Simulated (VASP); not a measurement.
Set up this calculation in VASP 6.6.1, as the native input.

```yaml
Task: single point
Functional: r2SCAN
Potentials_or_basis: VASP PAW PBE potentials, release 64 (Li_sv, In_d, Pt)
Cutoff: 520 eV
k_mesh: 8 × 8 × 10
Occupations: fermi-dirac, width 0.1 eV
Spin: no spin polarisation
Dipole_correction: no
Further_INCAR_settings: ALGO = Normal; EDIFF = 1e-06; NBANDS = 20
```

The system is LiInPt.

```
Li In Pt
1.0
     4.47653    0.00000    0.00000
    -2.23826    3.87679    0.00000
     0.00000    0.00000    2.94474
Li In Pt
1 1 1
Direct
  0.00000 0.00000 0.00000
  0.33333 0.66667 0.50000
  0.66667 0.33333 0.00000
```

These files were run (other wordings do the same):

POSCAR

```
LiInPt
1.0
    4.4765295153      0.0000000000      0.0000000000
   -2.2382642535      3.8767883833      0.0000000000
    0.0000000000      0.0000000000      2.9447403013
Li In Pt
1 1 1
Direct
    0.0000000000      0.0000000000      0.0000000000
    0.3333333333      0.6666666667      0.5000000000
    0.6666666667      0.3333333333      0.0000000000
```

INCAR.step1

```
ALGO = Normal
EDIFF = 1E-4
ENCUT = 520
GGA = PE
ISMEAR = -1
LASPH = True
LCHARG = False
LREAL = False
LWAVE = True
NBANDS = 20
NELM = 80
PREC = Accurate
SIGMA = 0.1
```

INCAR.step2

```
ALGO = Normal
EDIFF = 1E-6
ENCUT = 520
ISIF = 2
ISMEAR = -1
ISTART = 1
LASPH = True
LCHARG = True
LELF = True
LMIXTAU = True
LREAL = False
LVHAR = True
LWAVE = False
METAGGA = R2SCAN
NBANDS = 20
NELM = 80
PREC = Accurate
SIGMA = 0.1
```

KPOINTS

```
k-points
0
Gamma
  8 8 10
```

Potentials or basis: VASP PAW PBE potentials, release 64 (Li_sv, In_d, Pt).

Run with:

```console
$ cat potpaw_PBE.64/Li_sv/POTCAR potpaw_PBE.64/In_d/POTCAR potpaw_PBE.64/Pt/POTCAR > POTCAR
$ cp INCAR.step1 INCAR
$ mpirun -np 1 vasp_std > vasp.out
$ cp INCAR.step2 INCAR
$ mpirun -np 1 vasp_std > vasp.out
```

Results of the run:

The band gap on the k mesh is zero (band 13 reaches 10.69 eV, above the bottom of band 14 at 5.82 eV).

Caveat: spin-orbit coupling is left out, which moves the levels of the heavy elements.

Wall time 2.3 min on 1 thread of Intel(R) Xeon(R) Platinum 8559C (Emerald Rapids), on a shared host, peak memory 0.23 GiB.
